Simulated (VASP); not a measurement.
## LiCaSc: pressure against volume, fitted and tested on a withheld row

System: LiCaSc, 1 Li, 1 Ca and 1 Sc in the cell, space group P-6m2. From the study “A VASP study of LiCaSc (rev-vdW-DF2): structure first, properties next”.

Method: rev-vdW-DF2; plane waves and PAW (Li_sv, Ca_sv, Sc_sv); invented cell (VASP 6.6.1). Settings shared by all rows: PAW datasets (Li_sv, Ca_sv, Sc_sv), PAW release PBE 64, 5×5×7 k-mesh, ENCUT 650 eV, ISMEAR 1, SIGMA 0.2 eV. The k-sampling is coarse for a metal, so the Fermi level, pressures and the shape of the cell carry errors. All values are for a static lattice at zero temperature.

Each row is one run; the cell is scaled evenly and the fractional positions agree within 0.0002.

The table, with one value held back:

| volume (Å³/atom) | pressure (GPa) |
| --- | --- |
| 26.436 | 1.596 |
| 26.999 | 1.016 |
| 27.561 | ? |
| 28.124 | -0.013 |
| 28.686 | -0.463 |
| 29.249 | -0.879 |
| 29.811 | -1.252 |

What pressure should the row at volume = 27.561 Å³/atom hold? Fit a suitable law to the other rows.

**Law.** The bulk modulus is B = −dP/d ln V, and it changes with volume, so the pressure is fitted as a parabola in u = ln(V/28.124). In symbols, P = c0 + c1 u + c2 u², with pressure in GPa.

**Fit.** Least squares on 6 rows gives c0 = -0.012729, c1 = -23.5747 and c2 = 39.2009.

| volume (Å³/atom) | u | computed | fit | computed − fit |
| --- | --- | --- | --- | --- |
| 26.436 | -0.061897 | 1.596 | 1.5967 | -0.0007 |
| 26.999 | -0.040823 | 1.016 | 1.0150 | 0.0010 |
| 28.124 | 0 | -0.013 | -0.0127 | -0.0003 |
| 28.686 | 0.019786 | -0.463 | -0.4638 | 0.0008 |
| 29.249 | 0.039222 | -0.879 | -0.8771 | -0.0019 |
| 29.811 | 0.058254 | -1.252 | -1.2530 | 0.0010 |

At V = 28.124, where u = 0, the slope gives B = −dP/d ln V = 23.6 GPa. The fit crosses zero pressure at u = -5.4e-4, V = 28.11 Å³/atom.

Shape and fractional positions are held, so this modulus can lie above that of a cell free to relax.

**Prediction.** At volume = 27.561 Å³/atom, u = -0.020222, so the law predicts 0.4800 GPa. The computed value is 0.481 GPa, 0.0010 above the prediction (0.2 % of it). The row lies between fitted rows, so this is an interpolation. The miss is about equal to the rms residual of the fit, 0.0011.

Wall times in the study that this comes from, which may hold more runs than are used here (VASP, SCF, rev-vdW-DF2, LiCaSc, 3 atoms, k-mesh 5×5×7, cutoff 650 eV): 6 runs, 73 s to 1.7 min each, on 1 MPI rank of Intel Xeon 6975P-C (Granite Rapids), shared host.

[Hosts, paths, dates, database ids (printed as entryN), source tags and the programs' standing remarks are cut or masked in the printed files.]

[A measured line is paired with the nearest computed mode of its activity, which favours agreement.]

[In band tables of VASP the shares of atoms and orbitals are scaled to a sum of 1 inside the atoms' spheres.]
